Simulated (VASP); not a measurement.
# Ti2SnC (P6_3/mmc) in VASP: notebook

Runs on Ti2SnC. Level: PBEsol. Tasks: single point.

All numbers are computed with VASP 6.6.1; they aren't measurements. Logs are shortened: lines on timing, memory, paths and dates and some standing lists are left out, and cuts for length are marked.

## Step 1: The cell of the first run

Symmetry: P6_3/mmc, No. 194, hexagonal system. The conventional cell has a = 3.137 Å, b = 3.137 Å, c = 13.656 Å, α = 90.00°, β = 90.00°, γ = 120.00°. Ti (site symmetry 3m) has 3 C at 2.12 Å and 3 Ti at 2.86 Å and 3 Sn at 2.93 Å within 3.0 Å. Within 3.9 Å of Sn (site symmetry -6m2) lie 6 Ti at 2.93 Å and 6 Sn at 3.14 Å and 6 C at 3.86 Å. Within 2.8 Å of C (site symmetry -3m) lie 6 Ti at 2.12 Å.

## Step 2: Single point, PBEsol

File INCAR:

```
  PREC = Accurate
  ENCUT = 520
  EDIFF = 1E-7
  ISMEAR = 0
  SIGMA = 0.1
  LREAL = F
  LASPH = T
  NELM = 60
  ALGO = Normal
  ISIF = 2
  LWAVE = F
  LCHARG = F
  GGA = PS
  NBANDS = 52
```

File KPOINTS:

```
Automatic mesh
0
Gamma
  15 15 4
```

File POSCAR:

```
Ti2SnC
1.0
    3.1374268996      0.0000000000      0.0000000000
   -1.5687134498      2.7170913976      0.0000000000
    0.0000000000      0.0000000000     13.6555951072
Ti Sn C
4 2 2
Direct
    0.3333333333      0.6666666667      0.0809381624
    0.3333333333      0.6666666667      0.4190618376
    0.6666666667      0.3333333333      0.5809381624
    0.6666666667      0.3333333333      0.9190618376
    0.3333333333      0.6666666667      0.7500000000
    0.6666666667      0.3333333333      0.2500000000
    0.0000000000      0.0000000000      0.0000000000
    0.0000000000      0.0000000000      0.5000000000
```

Potentials or basis: VASP PAW PBE potentials, release 64 (Ti_sv, Sn_d, C).

Launch:

```
$ cat potpaw_PBE.64/Ti_sv/POTCAR potpaw_PBE.64/Sn_d/POTCAR potpaw_PBE.64/C/POTCAR > POTCAR
$ mpirun -np 1 vasp_std > vasp.out
```

OUTCAR:

```text
PREC = Accurate
   ENCUT = 520
   EDIFF = 1E-7
   ISMEAR = 0
   LREAL = F
   LASPH = T
   NELM = 60
   ISIF = 2
   GGA = PS

 ion  position               nearest neighbor table
   1  0.333  0.667  0.081-   7 2.12   7 2.12   7 2.12   4 2.86   4 2.86   4 2.86   6 2.93   6 2.93
                             6 2.93
   2  0.333  0.667  0.419-   8 2.12   8 2.12   8 2.12   3 2.86   3 2.86   3 2.86   6 2.93   6 2.93
                             6 2.93
   3  0.667  0.333  0.581-   8 2.12   8 2.12   8 2.12   2 2.86   2 2.86   2 2.86   5 2.93   5 2.93
                             5 2.93
   4  0.667  0.333  0.919-   7 2.12   7 2.12   7 2.12   1 2.86   1 2.86   1 2.86   5 2.93   5 2.93
                             5 2.93
   5  0.333  0.667  0.750-   3 2.93   4 2.93   3 2.93   4 2.93   3 2.93   4 2.93
   6  0.667  0.333  0.250-   1 2.93   2 2.93   1 2.93   2 2.93   1 2.93   2 2.93
   7  0.000  0.000  0.000-   1 2.12   4 2.12   4 2.12   1 2.12   4 2.12   1 2.12
   8  0.000  0.000  0.500-   2 2.12   3 2.12   3 2.12   2 2.12   3 2.12   2 2.12

  LATTYP: Found a hexagonal cell.
 ALAT       =     3.1374268996
 C/A-ratio  =     4.3524823189

  Lattice vectors:

 A1 = (   3.1374268996,   0.0000000000,   0.0000000000)
 A2 = (  -1.5687134498,   2.7170913976,   0.0000000000)
 A3 = (   0.0000000000,   0.0000000000,  13.6555951072)

Analysis of symmetry for initial positions (statically):
=====================================================================
 Subroutine PRICEL returns:
 Original cell was already a primitive cell.

 Routine SETGRP: Setting up the symmetry group for a
 hexagonal supercell.

 Subroutine GETGRP returns: Found 24 space group operations
 (whereof 12 operations were pure point group operations)
 out of a pool of 24 trial point group operations.

The static configuration has the point symmetry D_3d.
 The point group associated with its full space group is D_6h.

Analysis of symmetry for dynamics (positions and initial velocities):
=====================================================================
 Subroutine PRICEL returns:
 Original cell was already a primitive cell.

 Routine SETGRP: Setting up the symmetry group for a
 hexagonal supercell.

 Subroutine GETGRP returns: Found 24 space group operations
 (whereof 12 operations were pure point group operations)
 out of a pool of 24 trial point group operations.

The dynamic configuration has the point symmetry D_3d.
 The point group associated with its full space group is D_6h.

 Subroutine INISYM returns: Found 24 space group operations
[... 110 lines left out ...]
   LREAL  =      F    real-space projection
   EDIFFG = 0.1E-05   stopping-criterion for IOM
   NSW    =      0    number of steps for IOM
   IBRION =     -1    ionic relax: 0-MD 1-quasi-New 2-CG
   NFREE  =      0    steps in history (QN), initial steepest desc. (CG)
   ISIF   =      2    stress and relaxation
   ISYM   =      2    0-nonsym 1-usesym 2-fastsym
   POTIM  = 0.5000    time-step for ionic-motion
   TEBEG  =    0.0;   TEEND  =   0.0 temperature during run
   PSTRESS=    0.0 pullay stress
   NELECT =      84.0000    total number of electrons
   NUPDOWN=      -1.0000    fix difference up-down
   EMIN   =  10.00;   EMAX   =-10.00  energy-range for DOS
   EFERMI =   0.00;   METHOD = LEGACY
   ISMEAR =     0;   SIGMA  =   0.10  broadening in eV -4-tet -1-fermi 0-gaus
   EFERMI_NEDOS =   21; number of points for ismear=-14 and -15
   IALGO  =     38    algorithm
   IMIX   =      4    mixing-type and parameters
     AMIX     =   0.40;   BMIX     =  1.00
     AMIX_MAG =   1.60;   BMIX_MAG =  1.00
  volume/ion in A,a.u.               =      14.55        98.20
  Fermi-wavevector in a.u.,A,eV,Ry     =   1.468380  2.774836 29.336059  2.156140
  Thomas-Fermi vector in A             =   2.583885
   LORBIT       =      0    0 simple, 1 ext, 2 COOP (PROOUT), +10 PAW based schemes
   GGA     = PS    functional components
   LHFCALC =     F    Hartree Fock is set to
   AEXX    =    0.0000 exact exchange contribution
   IVDW    =     0    specifies the selected vdW correction
   LEPSILON=     F    determine dielectric tensor
   LRPA    =     F    only Hartree local field effects (RPA)
 non-spin polarized calculation
 Gauss-broadening in eV      SIGMA  =   0.10
  energy-cutoff  :      520.00
  volume of cell :      116.41
 maximum number of plane-waves:      3162
 NGX is ok and might be reduce to    24
   NGX = 11   NGY = 11   NGZ = 51

 number of electron      84.0000032 magnetization

 Free energy of the ion-electron system (eV)
  ---------------------------------------------------
  ext. energy  EPLUGINS =         0.00000000
  ---------------------------------------------------
  free energy    TOTEN  =       -67.67206292 eV

  energy without entropy =      -67.65534998  energy(sigma->0) =      -67.66370645

 E-fermi :  10.0830     XC(G=0): -12.1180

 val. band max:       10.0658775642   @ k =   0.0667   0.0667   0.5000
 cond. band min:      10.0863432861   @ k =   0.0667   0.0667   0.2500
 fundamental gap:      0.0204657219
 Fermi energy:        10.0830045787

 k-point     1 :       0.0000    0.0000    0.0000
  band No.  band energies     occupation
      1     -46.6708      2.00000
      2     -46.6707      2.00000
      3     -46.5882      2.00000
      4     -46.5882      2.00000
      5     -23.3237      2.00000
      6     -23.3201      2.00000
[... 1309 lines left out ...]
     51      12.5519      0.00000
     52      12.6605      0.00000

 [... further k-points ...]
[... 5 lines left out ...]
  --------------------------------------------------------------------------------------
  -------------------------------------------------------------------------------------
  Total        0.0665830      0.0665830      0.0381472     -0.0000000      0.0000000      0.0000000
  in kB        0.9164007      0.9164007      0.5250302     -0.0000000      0.0000000      0.0000000
  external PRESSURE =       0.7859439 kB  Pullay stress =       0.0000000 kB

 VOLUME and BASIS-vectors are now :
 -----------------------------------------------------------------------------
  energy-cutoff  :      520.00
  volume of cell :      116.41
      direct lattice vectors                 reciprocal lattice vectors
     3.137426900  0.000000000  0.000000000     0.318732526  0.184020310  0.000000000
    -1.568713450  2.717091398  0.000000000     0.000000000  0.368040619  0.000000000
     0.000000000  0.000000000 13.655595107     0.000000000  0.000000000  0.073230056

 POSITION                                       TOTAL-FORCE (eV/Angst)
 -----------------------------------------------------------------------------------
     -0.00000      1.81139      1.10526         0.000000     -0.000000      0.016574
     -0.00000      1.81139      5.72254         0.000000      0.000000     -0.016574
      1.56871      0.90570      7.93306        -0.000000     -0.000000      0.016574
      1.56871      0.90570     12.55034        -0.000000      0.000000     -0.016574
     -0.00000      1.81139     10.24170        -0.000000      0.000000      0.000000
      1.56871      0.90570      3.41390        -0.000000     -0.000000      0.000000
      0.00000      0.00000      0.00000        -0.000000      0.000000      0.000000
      0.00000      0.00000      6.82780        -0.000000      0.000000      0.000000
 -----------------------------------------------------------------------------------
    total drift:                                0.000000     -0.000000      0.000000

  FREE ENERGIE OF THE ION-ELECTRON SYSTEM (eV)
  ---------------------------------------------------
  free  energy   TOTEN  =       -67.6720629156 eV

  energy  without entropy=      -67.6553499849  energy(sigma->0) =      -67.66370645
```

stdout:

```text
POSCAR found type information on POSCAR TiSnC
 POSCAR found :  3 types and       8 ions
 scaLAPACK will be used
 -----------------------------------------------------------------------------
|                                                                             |
|                                                                             |
|     You enforced a specific xc type in the INCAR file but a different       |
|     I HOPE YOU KNOW WHAT YOU ARE DOING!                                     |
|                                                                             |
 -----------------------------------------------------------------------------

 LDA part: xc-table for (Slater+PW92), standard interpolation
 POSCAR, INCAR and KPOINTS ok, starting setup
 FFT: planning ... GRIDC
 FFT: planning ... GRID_SOFT
 FFT: planning ... GRID
 WAVECAR not read
 entering main loop
```

It took 14 min on 1 thread of Intel Xeon Platinum 8375C at 2.90GHz (Ice Lake), shared host; peak memory 0.52 GiB.

What came out:

```yaml
Free_energy: -67.6721 eV
Pressure: 0.1 GPa
Largest_force: 0.017 eV/Å
Band_gap_on_the_k_mesh: zero (bands 42 and 43 overlap by 1.36 eV)
```

Forces in eV/Å, atoms in the order of the input:
```
Ti   0.000  0.000  0.017
Ti   0.000  0.000 -0.017
Ti   0.000  0.000  0.017
Ti   0.000  0.000 -0.017
Sn   0.000  0.000  0.000
Sn   0.000  0.000  0.000
C    0.000  0.000  0.000
C    0.000  0.000  0.000
```

Levels at points of the mesh, in eV from the Fermi level:
```
           k point  band 38  band 39  band 40  band 41  band 42  band 43  band 44  band 45  band 46  band 47
(0.00, 0.00, 0.00)    -2.68     0.29     0.29     0.29     0.30     0.30     0.46     1.21     1.21     1.35
(0.00, 0.00, 0.50)    -2.92     0.30     0.30     0.30     0.30     0.38     0.38     1.28     1.28     1.28
```

Caveat: the PAW data sets were made with another functional, which shifts forces and pressure a little; spin-orbit coupling is left out, which moves the levels of the heavy elements.

## Step 3: Single point, PBEsol (12.81 Å³/atom)

This run uses another cell than the first one, of 12.81 Å³/atom.

File INCAR:

```
ALGO = Normal
EDIFF = 1E-6
ENCUT = 520
GGA = PS
ISIF = 2
ISMEAR = 0
LASPH = True
LCHARG = True
LELF = True
LREAL = False
LVHAR = True
LWAVE = False
NBANDS = 52
NELM = 80
PREC = Accurate
SIGMA = 0.1
```

File KPOINTS:

```
k-points
0
Gamma
  15 15 4
```

File POSCAR:

```
Ti2SnC
1.0
    3.0020552837      0.0000000000      0.0000000000
   -1.5010276418      2.5998561392      0.0000000000
    0.0000000000      0.0000000000     13.1251164043
Ti Sn C
4 2 2
Direct
    0.3333333333      0.6666666667      0.0843063551
    0.3333333333      0.6666666667      0.4156936449
    0.6666666667      0.3333333333      0.5843063551
    0.6666666667      0.3333333333      0.9156936449
    0.3333333333      0.6666666667      0.7500000000
    0.6666666667      0.3333333333      0.2500000000
    0.0000000000      0.0000000000      0.0000000000
    0.0000000000      0.0000000000      0.5000000000
```

Potentials or basis: VASP PAW PBE potentials, release 64 (Ti_sv, Sn_d, C).

Launch:

```
$ cat potpaw_PBE.64/Ti_sv/POTCAR potpaw_PBE.64/Sn_d/POTCAR potpaw_PBE.64/C/POTCAR > POTCAR
$ mpirun -np 1 vasp_std > vasp.out
```

It took 3.2 min on 1 thread of Intel Xeon 6975P-C (Granite Rapids), shared host; peak memory 0.47 GiB.

Results (log left out):

```
Free energy            : -66.6854 eV
Pressure               : 25.2 GPa
Largest force          : 0.016 eV/Å
Band gap on the k mesh : zero (bands 42 and 43 overlap by 1.57 eV)
```

Forces on the atoms (eV/Å):
```
Ti   0.000  0.000  0.016
Ti   0.000  0.000 -0.016
Ti   0.000  0.000  0.016
Ti   0.000  0.000 -0.016
Sn   0.000  0.000  0.000
Sn   0.000  0.000  0.000
C    0.000  0.000  0.000
C    0.000  0.000  0.000
```

Stress tensor (GPa, compression positive):
```
25.24  0.00  0.00
 0.00 25.24  0.00
 0.00  0.00 25.07
```

Levels at points of the mesh, in eV from the Fermi level:
```csv
k point,band 38,band 39,band 40,band 41,band 42,band 43,band 44,band 45,band 46,band 47
"(0.00, 0.00, 0.00)",-2.79,0.04,0.29,0.48,0.48,0.50,0.50,1.42,1.42,1.60
"(0.00, 0.00, 0.50)",-2.92,0.17,0.17,0.49,0.49,0.49,0.49,1.50,1.50,1.50
```

Caveat: the cell stands under pressure; the PAW data sets were made with another functional, which shifts forces and pressure a little; spin-orbit coupling is left out, which moves the levels of the heavy elements.

## Step 4: Single point, PBEsol (13.24 Å³/atom)

This run uses another cell than the first one, of 13.24 Å³/atom.

File INCAR:

```
ALGO = Normal
EDIFF = 1E-6
ENCUT = 520
GGA = PS
ISIF = 2
ISMEAR = 0
LASPH = True
LCHARG = False
LREAL = False
LWAVE = False
NBANDS = 52
NELM = 100
PREC = Accurate
SIGMA = 0.1
```

KPOINTS is that of step 3.

File POSCAR:

```
Ti2SnC
1.0
    3.0382601636      0.0000000000      0.0000000000
   -1.5191300818      2.6312104850      0.0000000000
    0.0000000000      0.0000000000     13.2510208233
Ti Sn C
4 2 2
Direct
    0.3333333333      0.6666666667      0.0834993796
    0.3333333333      0.6666666667      0.4165006204
    0.6666666667      0.3333333333      0.5834993796
    0.6666666667      0.3333333333      0.9165006204
    0.3333333333      0.6666666667      0.7500000000
    0.6666666667      0.3333333333      0.2500000000
    0.0000000000      0.0000000000      0.0000000000
    0.0000000000      0.0000000000      0.5000000000
```

Launch:

```
$ cat potpaw_PBE.64/Ti_sv/POTCAR potpaw_PBE.64/Sn_d/POTCAR potpaw_PBE.64/C/POTCAR > POTCAR
$ mpirun -np 1 vasp_std > vasp.out
```

It took 3.2 min on 1 thread of Intel Xeon 6975P-C (Granite Rapids), shared host; peak memory 0.48 GiB.

It converged, with:

```
Free energy            : -67.1474 eV
Pressure               : 17.3 GPa
Largest force          : 0.016 eV/Å
Band gap on the k mesh : zero (bands 42 and 43 overlap by 1.49 eV)
```

Forces in eV/Å, atoms in the order of the input:
```
Ti   0.000  0.000  0.016
Ti   0.000  0.000 -0.016
Ti   0.000  0.000  0.016
Ti   0.000  0.000 -0.016
Sn   0.000  0.000  0.000
Sn   0.000  0.000  0.000
C    0.000  0.000  0.000
C    0.000  0.000  0.000
```

Stress tensor (GPa, compression positive):
```
17.30  0.00  0.00
 0.00 17.30  0.00
 0.00  0.00 17.21
```

Levels at points of the mesh, in eV from the Fermi level:
| k point | band 39 | band 40 | band 41 | band 42 | band 43 | band 44 | band 45 | band 46 |
| --- | --- | --- | --- | --- | --- | --- | --- | --- |
| (0.00, 0.00, 0.00) | 0.10 | 0.33 | 0.43 | 0.43 | 0.44 | 0.44 | 1.35 | 1.35 |
| (0.00, 0.00, 0.50) | 0.23 | 0.23 | 0.43 | 0.43 | 0.43 | 0.43 | 1.43 | 1.43 |

Caveat: the cell stands under pressure; the PAW data sets were made with another functional, which shifts forces and pressure a little; spin-orbit coupling is left out, which moves the levels of the heavy elements.

## Step 5: Single point, PBEsol (13.68 Å³/atom)

This run uses another cell than the first one, of 13.68 Å³/atom.

File INCAR:

```
SYSTEM = Ti2SnC
ALGO = Normal ; EDIFF = 1E-6
ENCUT = 520 ; GGA = PS
ISIF = 2 ; ISMEAR = 0
LASPH = .TRUE. ; LCHARG = .FALSE.
LREAL = .FALSE. ; LWAVE = .FALSE.
NBANDS = 52 ; NELM = 80
PREC = Accurate ; SIGMA = 0.1
```

File KPOINTS:

```
k-points
0
G
  15 15 4
  0 0 0
```

File POSCAR:

```
Ti2SnC
1.0
    3.0729932623      0.0000000000      0.0000000000
   -1.5364966311      2.6612902308      0.0000000000
    0.0000000000      0.0000000000     13.3801967747
Ti Sn C
4 2 2
Direct
    0.3333333333      0.6666666667      0.0826695125
    0.3333333333      0.6666666667      0.4173304875
    0.6666666667      0.3333333333      0.5826695125
    0.6666666667      0.3333333333      0.9173304875
    0.3333333333      0.6666666667      0.7500000000
    0.6666666667      0.3333333333      0.2500000000
    0.0000000000      0.0000000000      0.0000000000
    0.0000000000      0.0000000000      0.5000000000
```

Launch:

```
$ cat potpaw_PBE.64/Ti_sv/POTCAR potpaw_PBE.64/Sn_d/POTCAR potpaw_PBE.64/C/POTCAR > POTCAR
$ mpirun -np 1 vasp_std > vasp.out
```

Wall time 3.3 min (1 thread of Intel Xeon 6975P-C (Granite Rapids), shared host); peak memory 0.48 GiB.

Results (log left out):

| Quantity | Value |
| --- | --- |
| Free energy | -67.4503 eV |
| Pressure | 10.6 GPa |
| Largest force | 0.016 eV/Å |
| Band gap on the k mesh | zero (bands 42 and 43 overlap by 1.45 eV) |

Forces on the atoms (eV/Å):
```
Ti   0.000  0.000  0.016
Ti   0.000  0.000 -0.016
Ti   0.000  0.000  0.016
Ti   0.000  0.000 -0.016
Sn   0.000  0.000  0.000
Sn   0.000  0.000  0.000
C    0.000  0.000  0.000
C    0.000  0.000  0.000
```

Levels at points of the mesh, in eV from the Fermi level:
```csv
k point,band 38,band 39,band 40,band 41,band 42,band 43,band 44,band 45,band 46,band 47
"(0.00, 0.00, 0.00)",-2.73,0.17,0.38,0.38,0.38,0.39,0.39,1.30,1.30,1.45
"(0.00, 0.00, 0.50)",-2.93,0.28,0.28,0.38,0.38,0.38,0.38,1.37,1.37,1.37
```

Caveat: the cell stands under pressure; the PAW data sets were made with another functional, which shifts forces and pressure a little; spin-orbit coupling is left out, which moves the levels of the heavy elements.

## Step 6: The runs side by side

| cell | gap on the mesh (eV) | pressure (GPa) | largest force (eV/Å) |
| --- | --- | --- | --- |
| a = 3.137, b = 3.137, c = 13.656 Å, angles 90.0, 90.0, 120.0°, 8 atoms, atomic positions A | none | 0.1 | 0.02 |
| a = 3.002, b = 3.002, c = 13.125 Å, angles 90.0, 90.0, 120.0°, 8 atoms, atomic positions B | none | 25.2 | 0.02 |
| a = 3.038, b = 3.038, c = 13.251 Å, angles 90.0, 90.0, 120.0°, 8 atoms, atomic positions C | none | 17.3 | 0.02 |
| a = 3.073, b = 3.073, c = 13.380 Å, angles 90.0, 90.0, 120.0°, 8 atoms, atomic positions D | none | 10.6 | 0.02 |

Alike in all rows: task single point; level PBEsol; potentials or basis VASP PAW PBE potentials, release 64 (Ti_sv, Sn_d, C); no spin polarisation; k mesh 15 × 15 × 4; cutoff (eV) 520; smearing gaussian 0.1 eV.

Caveats: the PAW data sets were made with another functional, which shifts forces and pressure a little; spin-orbit coupling is left out, which moves the levels of the heavy elements; the cell stands under pressure (at least some runs).

Absolute energies hang on the potentials; compare differences alone.

The gap in the log of VASP goes by the Fermi energy; the results here count the filled bands.